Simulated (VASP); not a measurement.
# MgAu (P4mm) in VASP: single point with r2SCAN

Aim: the single point of MgAu with r2SCAN.

All numbers are computed with VASP 6.6.1; they aren't measurements. Logs are shortened: lines on timing, memory, paths and dates and some standing lists are left out, and cuts for length are marked.

**1. The cell of the first run**

The structure is tetragonal, space group P4mm (No. 99). Conventional cell: a = 3.259 Å, b = 3.259 Å, c = 3.259 Å, α = 90.00°, β = 90.00°, γ = 90.00°. Mg (site symmetry 4mm) has 8 Au at 2.78 to 2.87 Å and 6 Mg at 3.26 Å within 3.7 Å. Au (site symmetry 4mm) has 8 Mg at 2.78 to 2.87 Å and 6 Au at 3.26 Å within 3.7 Å.

**2. Single point, r2SCAN**

POSCAR reads:

```
MgAu
1.0
    3.2590000000      0.0000000000      0.0000000000
    0.0000000000      3.2590000000      0.0000000000
    0.0000000000      0.0000000000      3.2590000000
Mg Au
1 1
Direct
    0.5000000000      0.5000000000      0.5000000000
   -0.0230131942      0.0000000000      0.0000000000
```

INCAR.step1 reads:

```
SYSTEM = MgAu
PREC = Accurate
ENCUT = 520
ISMEAR = 0
SIGMA = 0.15
LREAL = .False.
LASPH = .True.
NELM = 100
NBANDS = 14
GGA = PE
ALGO = Normal
EDIFF = 1E-4
LWAVE = .True.
LCHARG = .False.
```

INCAR.step2 reads:

```
SYSTEM = MgAu
PREC = Accurate
ENCUT = 520
EDIFF = 1E-7
ISMEAR = 0
SIGMA = 0.15
LREAL = .False.
LASPH = .True.
NELM = 100
ALGO = Normal
ISIF = 2
LWAVE = .False.
LCHARG = .False.
METAGGA = R2SCAN
LMIXTAU = .True.
NBANDS = 14
ISTART = 1
```

KPOINTS reads:

```
Automatic mesh
0
Gamma
  14 14 14
  0 0 0
```

Potentials or basis: VASP PAW PBE potentials, release 64 (Mg, Au).

Run with:

```bash
$ cat potpaw_PBE.64/Mg/POTCAR potpaw_PBE.64/Au/POTCAR > POTCAR
$ cp INCAR.step1 INCAR
$ mpirun -np 1 vasp_std > vasp.out
$ cp INCAR.step2 INCAR
$ mpirun -np 1 vasp_std > vasp.out
```

OUTCAR:

```text
SYSTEM = MgAu
   PREC = Accurate
   ENCUT = 520
   EDIFF = 1E-7
   ISMEAR = 0
   LREAL = .False.
   LASPH = .True.
   NELM = 100
   ISIF = 2
   METAGGA = R2SCAN
   ISTART = 1

 ion  position               nearest neighbor table
   1  0.500  0.500  0.500-   2 2.78   2 2.78   2 2.78   2 2.78   2 2.87   2 2.87   2 2.87   2 2.87

   2  0.977  0.000  0.000-   1 2.78   1 2.78   1 2.78   1 2.78   1 2.87   1 2.87   1 2.87   1 2.87

  LATTYP: Found a simple cubic cell.
 ALAT       =     3.2590000000

  Lattice vectors:

 A1 = (   3.2590000000,   0.0000000000,   0.0000000000)
 A2 = (   0.0000000000,   3.2590000000,   0.0000000000)
 A3 = (   0.0000000000,   0.0000000000,   3.2590000000)

Analysis of symmetry for initial positions (statically):
=====================================================================
 Subroutine PRICEL returns:
 Original cell was already a primitive cell.

 Routine SETGRP: Setting up the symmetry group for a
 simple cubic supercell.

 Subroutine GETGRP returns: Found  8 space group operations
 (whereof  8 operations were pure point group operations)
 out of a pool of 48 trial point group operations.

The static configuration has the point symmetry C_4v.

Analysis of symmetry for dynamics (positions and initial velocities):
=====================================================================
 Subroutine PRICEL returns:
 Original cell was already a primitive cell.

 Routine SETGRP: Setting up the symmetry group for a
 simple cubic supercell.

 Subroutine GETGRP returns: Found  8 space group operations
 (whereof  8 operations were pure point group operations)
 out of a pool of 48 trial point group operations.

The dynamic configuration has the point symmetry C_4v.

 Subroutine INISYM returns: Found  8 space group operations
 (whereof  8 operations are pure point group operations),
 and found     1 'primitive' translations

----------------------------------------------------------------------------------------

                                     Primitive cell

  volume of cell :      34.6141

  direct lattice vectors                    reciprocal lattice vectors
     3.259000000  0.000000000  0.000000000     0.306842590  0.000000000  0.000000000
     0.000000000  3.259000000  0.000000000     0.000000000  0.306842590  0.000000000
     0.000000000  0.000000000  3.259000000     0.000000000  0.000000000  0.306842590

  length of vectors
     3.259000000  3.259000000  3.259000000     0.306842590  0.306842590  0.306842590

  position of ions in fractional coordinates (direct lattice)
     0.500000000  0.500000000  0.500000000
     0.976986806  0.000000000  0.000000000

  ion indices of the primitive-cell ions
   primitive index   ion index
                 1           1
                 2           2

----------------------------------------------------------------------------------------

 KPOINTS: Automatic mesh

Automatic generation of k-mesh.
 Grid dimensions read from file:
 generate k-points for:   14   14   14

 Generating k-lattice:

  Cartesian coordinates                     Fractional coordinates (reciprocal lattice)
     0.021917328  0.000000000  0.000000000     0.071428571  0.000000000  0.000000000
     0.000000000  0.021917328  0.000000000     0.000000000  0.071428571  0.000000000
     0.000000000  0.000000000  0.021917328     0.000000000  0.000000000  0.071428571

  Length of vectors
     0.021917328  0.021917328  0.021917328

  Shift w.r.t. Gamma in fractional coordinates (k-lattice)
     0.000000000  0.000000000  0.000000000

 Subroutine IBZKPT returns following result:
 ===========================================

 Found    288 irreducible k-points:

 Following reciprocal coordinates:
            Coordinates               Weight
  0.000000  0.000000  0.000000      1.000000
  0.071429  0.000000  0.000000      2.000000
  0.000000  0.071429  0.000000      4.000000
  0.142857  0.000000  0.000000      2.000000
  0.000000  0.142857  0.000000      4.000000
  0.214286  0.000000  0.000000      2.000000
[... 16 lines left out ...]
  0.071429  0.000000  0.214286      8.000000
  0.285714  0.071429  0.000000      8.000000
 [... further k-points ...]
   k-points           NKPTS =    288   k-points in BZ     NKDIM =    288   number of bands    NBANDS=     14
   number of dos      NEDOS =    301   number of ions     NIONS =      2
   total plane-waves  NPLWV =  13824
   dimension x,y,z NGX =    24 NGY =   24 NGZ =   24
   dimension x,y,z NGXF=    48 NGYF=   48 NGZF=   48
   ions per type =               1   1
   NGX,Y,Z   is equivalent  to a cutoff of  12.24, 12.24, 12.24 a.u.
   NGXF,Y,Z  is equivalent  to a cutoff of  24.49, 24.49, 24.49 a.u.
 SYSTEM =  MgAu
   PREC   = accura    normal or accurate (medium, high low for compatibility)
   ISTART =      1    job   : 0-new  1-cont  2-samecut
   ICHARG =      0    charge: 1-file 2-atom 10-const
   ISPIN  =      1    spin polarized calculation?
   LNONCOLLINEAR =      F non collinear calculations
   LSORBIT =      F    spin-orbit coupling
   LASPH  =      T    aspherical Exc in radial PAW
   ENCUT  =  520.0 eV  38.22 Ry    6.18 a.u.   6.06  6.06  6.06*2*pi/ulx,y,z
   NELM   =    100;   NELMIN=  2; NELMDL=  0     # of ELM steps
   EDIFF  = 0.1E-06   stopping-criterion for ELM
   LREAL  =      F    real-space projection
   EDIFFG = 0.1E-05   stopping-criterion for IOM
   NSW    =      0    number of steps for IOM
   IBRION =     -1    ionic relax: 0-MD 1-quasi-New 2-CG
   NFREE  =      0    steps in history (QN), initial steepest desc. (CG)
   ISIF   =      2    stress and relaxation
   ISYM   =      2    0-nonsym 1-usesym 2-fastsym
   POTIM  = 0.5000    time-step for ionic-motion
   TEBEG  =    0.0;   TEEND  =   0.0 temperature during run
   PSTRESS=    0.0 pullay stress
   NELECT =      13.0000    total number of electrons
   NUPDOWN=      -1.0000    fix difference up-down
   EMIN   =  10.00;   EMAX   =-10.00  energy-range for DOS
   EFERMI =   0.00;   METHOD = LEGACY
   ISMEAR =     0;   SIGMA  =   0.15  broadening in eV -4-tet -1-fermi 0-gaus
   EFERMI_NEDOS =   21; number of points for ismear=-14 and -15
   IALGO  =     38    algorithm
   IMIX   =      4    mixing-type and parameters
     AMIX     =   0.40;   BMIX     =  1.00
     AMIX_MAG =   1.60;   BMIX_MAG =  1.00
  volume/ion in A,a.u.               =      17.31       116.79
  Fermi-wavevector in a.u.,A,eV,Ry     =   1.181150  2.232049 18.981685  1.395114
  Thomas-Fermi vector in A             =   2.317429
   LORBIT       =      0    0 simple, 1 ext, 2 COOP (PROOUT), +10 PAW based schemes
   METAGGA = R2SCAN    functional components
   LHFCALC =     F    Hartree Fock is set to
   AEXX    =    0.0000 exact exchange contribution
   IVDW    =     0    specifies the selected vdW correction
   LEPSILON=     F    determine dielectric tensor
   LRPA    =     F    only Hartree local field effects (RPA)
 non-spin polarized calculation
 Gauss-broadening in eV      SIGMA  =   0.15
  energy-cutoff  :      520.00
  volume of cell :       34.61
 maximum number of plane-waves:       952
   NGX = 13   NGY = 13   NGZ = 13

 number of electron      12.9999997 magnetization

 Free energy of the ion-electron system (eV)
  ---------------------------------------------------
  ext. energy  EPLUGINS =         0.00000000
  ---------------------------------------------------
  free energy    TOTEN  =       -55.98762172 eV

  energy without entropy =      -55.98156377  energy(sigma->0) =      -55.98459275

 E-fermi :   6.8025     XC(G=0): -11.8388

 val. band max:        6.7979242713   @ k =   0.0000   0.3571   0.3571
 cond. band min:       6.8286430060   @ k =   0.2857   0.0000   0.3571
 fundamental gap:      0.0307187347
 Fermi energy:         6.8025027248

 k-point     1 :       0.0000    0.0000    0.0000
  band No.  band energies     occupation
      1      -2.8022      2.00000
      2       0.6536      2.00000
      3       0.6577      2.00000
      4       2.5020      2.00000
      5       2.5066      2.00000
      6       2.5066      2.00000
      7      12.5647      0.00000
      8      12.5696      0.00000
      9      12.5696      0.00000
     10      16.2050      0.00000
     11      16.2137      0.00000
     12      17.9804      0.00000
     13      25.1476      0.00000
     14      25.1947      0.00000

 k-point     2 :       0.0714    0.0000    0.0000
  band No.  band energies     occupation
      1      -2.7161      2.00000
      2       0.6679      2.00000
      3       0.6983      2.00000
      4       2.4658      2.00000
      5       2.4658      2.00000
      6       2.5065      2.00000
      7      11.7972      0.00000
      8      12.6870      0.00000
      9      12.6870      0.00000
     10      16.1306      0.00000
     11      16.6719      0.00000
     12      18.4394      0.00000
     13      24.8330      0.00000
     14      24.8330      0.00000

 k-point     3 :       0.0000    0.0714    0.0000
  band No.  band energies     occupation
      1      -2.7159      2.00000
      2       0.6708      2.00000
      3       0.6954      2.00000
      4       2.4610      2.00000
      5       2.4657      2.00000
      6       2.5111      2.00000
      7      11.7953      0.00000
      8      12.6872      0.00000
      9      12.6900      0.00000
     10      16.1368      0.00000
     11      16.6600      0.00000
     12      18.4437      0.00000
     13      24.7994      0.00000
     14      24.8461      0.00000

 k-point     4 :       0.1429    0.0000    0.0000
  band No.  band energies     occupation
      1      -2.4638      2.00000
      2       0.7083      2.00000
      3       0.8181      2.00000
      4       2.3542      2.00000
      5       2.3542      2.00000
      6       2.5190      2.00000
      7      10.3119      0.00000
      8      13.0253      0.00000
      9      13.0253      0.00000
     10      15.9227      0.00000
     11      17.1410      0.00000
     12      19.9012      0.00000
     13      23.9588      0.00000
     14      23.9588      0.00000

 k-point     5 :       0.0000    0.1429    0.0000
  band No.  band energies     occupation
      1      -2.4631      2.00000
      2       0.7112      2.00000
      3       0.8149      2.00000
      4       2.3494      2.00000
      5       2.3542      2.00000
      6       2.5236      2.00000
      7      10.3104      0.00000
      8      13.0260      0.00000
      9      13.0286      0.00000
     10      15.9284      0.00000
     11      17.1253      0.00000
[... 276 lines left out ...]
 k-point    22 :       0.0000    0.2143    0.0714
  band No.  band energies     occupation
      1      -1.9788      2.00000
      2       0.8031      2.00000
      3       1.0297      2.00000
      4       2.1473      2.00000
      5       2.2050      2.00000
      6       2.5018      2.00000
      7       8.8193      0.00000
      8      12.6719      0.00000
      9      13.6824      0.00000
     10      15.9200      0.00000
     11      18.0217      0.00000
     12      21.7807      0.00000
     13      22.1587      0.00000
     14      22.8718      0.00000

 k-point    23 :       0.0714    0.0000    0.2143
  band No.  band energies     occupation
      1      -1.9790      2.00000
      2       0.8028      2.00000
      3       1.0301      2.00000
      4       2.1524      2.00000
      5       2.2000      2.00000
      6       2.5018      2.00000
      7       8.8189      0.00000
      8      12.6796      0.00000
      9      13.6713      0.00000
     10      15.9250      0.00000
     11      18.0190      0.00000
     12      21.7727      0.00000
     13      22.1724      0.00000
     14      22.8822      0.00000

 k-point    24 :       0.2857    0.0714    0.0000
  band No.  band energies     occupation
      1      -1.4807      2.00000
      2       0.8678      2.00000
      3       1.2843      2.00000
      4       2.0058      2.00000
      5       2.0432      2.00000
      6       2.5179      2.00000
      7       7.2896      0.00000
      8      13.2462      0.00000
      9      14.3239      0.00000
     10      15.6121      0.00000
     11      18.4284      0.00000
     12      20.8787      0.00000
     13      21.6936      0.00000
     14      23.2420      0.00000

 [... further k-points ...]

------------------------ aborting loop because EDIFF is reached ----------------------------------------

  FORCE on cell =-STRESS in cart. coord.  units (eV):
  Direction    XX          YY          ZZ          XY          YZ          ZX
  --------------------------------------------------------------------------------------
  -------------------------------------------------------------------------------------
  Total        0.1575663      0.1854384      0.1854384      0.0000000      0.0000000     -0.0000000
  in kB        7.2932438      8.5833587      8.5833587      0.0000000      0.0000000     -0.0000000
  external PRESSURE =       8.1533204 kB  Pullay stress =       0.0000000 kB

 VOLUME and BASIS-vectors are now :
 -----------------------------------------------------------------------------
  energy-cutoff  :      520.00
  volume of cell :       34.61
      direct lattice vectors                 reciprocal lattice vectors
     3.259000000  0.000000000  0.000000000     0.306842590  0.000000000  0.000000000
     0.000000000  3.259000000  0.000000000     0.000000000  0.306842590  0.000000000
     0.000000000  0.000000000  3.259000000     0.000000000  0.000000000  0.306842590

 POSITION                                       TOTAL-FORCE (eV/Angst)
 -----------------------------------------------------------------------------------
      1.62950      1.62950      1.62950        -0.247181     -0.000000      0.000000
      3.18400      0.00000      0.00000         0.247181      0.000000     -0.000000
 -----------------------------------------------------------------------------------
    total drift:                               -0.001219      0.000000      0.000000

  FREE ENERGIE OF THE ION-ELECTRON SYSTEM (eV)
  ---------------------------------------------------
  free  energy   TOTEN  =       -55.9876217236 eV

  energy  without entropy=      -55.9815637721  energy(sigma->0) =      -55.98459275
```

Run time: 3.9 min. Hardware: 1 thread of Oxide Virtual Turin-like, shared host; peak memory 0.24 GiB.

What came out:

```
Free energy            : -55.9876 eV
Pressure               : 0.8 GPa
Largest force          : 0.247 eV/Å
Band gap on the k mesh : zero (an odd number of electrons rules out a gap without spin polarisation)
```

Forces on the atoms (eV/Å):
```
Mg  -0.247  0.000  0.000
Au   0.247  0.000  0.000
```

Levels at points of the mesh, in eV from the Fermi level:
```csv
k point,band 4,band 5,band 6,band 7,band 8,band 9,band 10,band 11
"(0.00, 0.00, 0.00)",-4.30,-4.30,-4.30,5.76,5.77,5.77,9.40,9.41
"(0.50, 0.00, 0.00)",-5.03,-4.40,-4.21,-2.72,7.94,8.98,8.98,12.56
"(0.00, 0.50, 0.00)",-5.03,-4.40,-4.21,-2.73,7.94,8.99,9.00,12.36
"(0.50, 0.50, 0.00)",-4.92,-3.53,-1.42,-1.42,-0.64,4.44,12.45,13.01
"(0.00, 0.50, 0.50)",-4.92,-3.53,-1.42,-1.42,-0.65,4.44,12.48,12.97
"(0.50, 0.50, 0.50)",-3.49,-3.49,2.02,2.02,2.02,2.72,5.60,6.47
```

Caveat: the cell differs from its parent crystal (all Au atoms moved +0.075 Å, as atom 2 towards its neighbour atom 2 (Au) at 3.259 Å); the PAW data sets were made with another functional, which shifts forces and pressure a little; spin-orbit coupling is left out, which moves the levels of the heavy elements.

The gap in the log of VASP goes by the Fermi energy; the results here count the filled bands.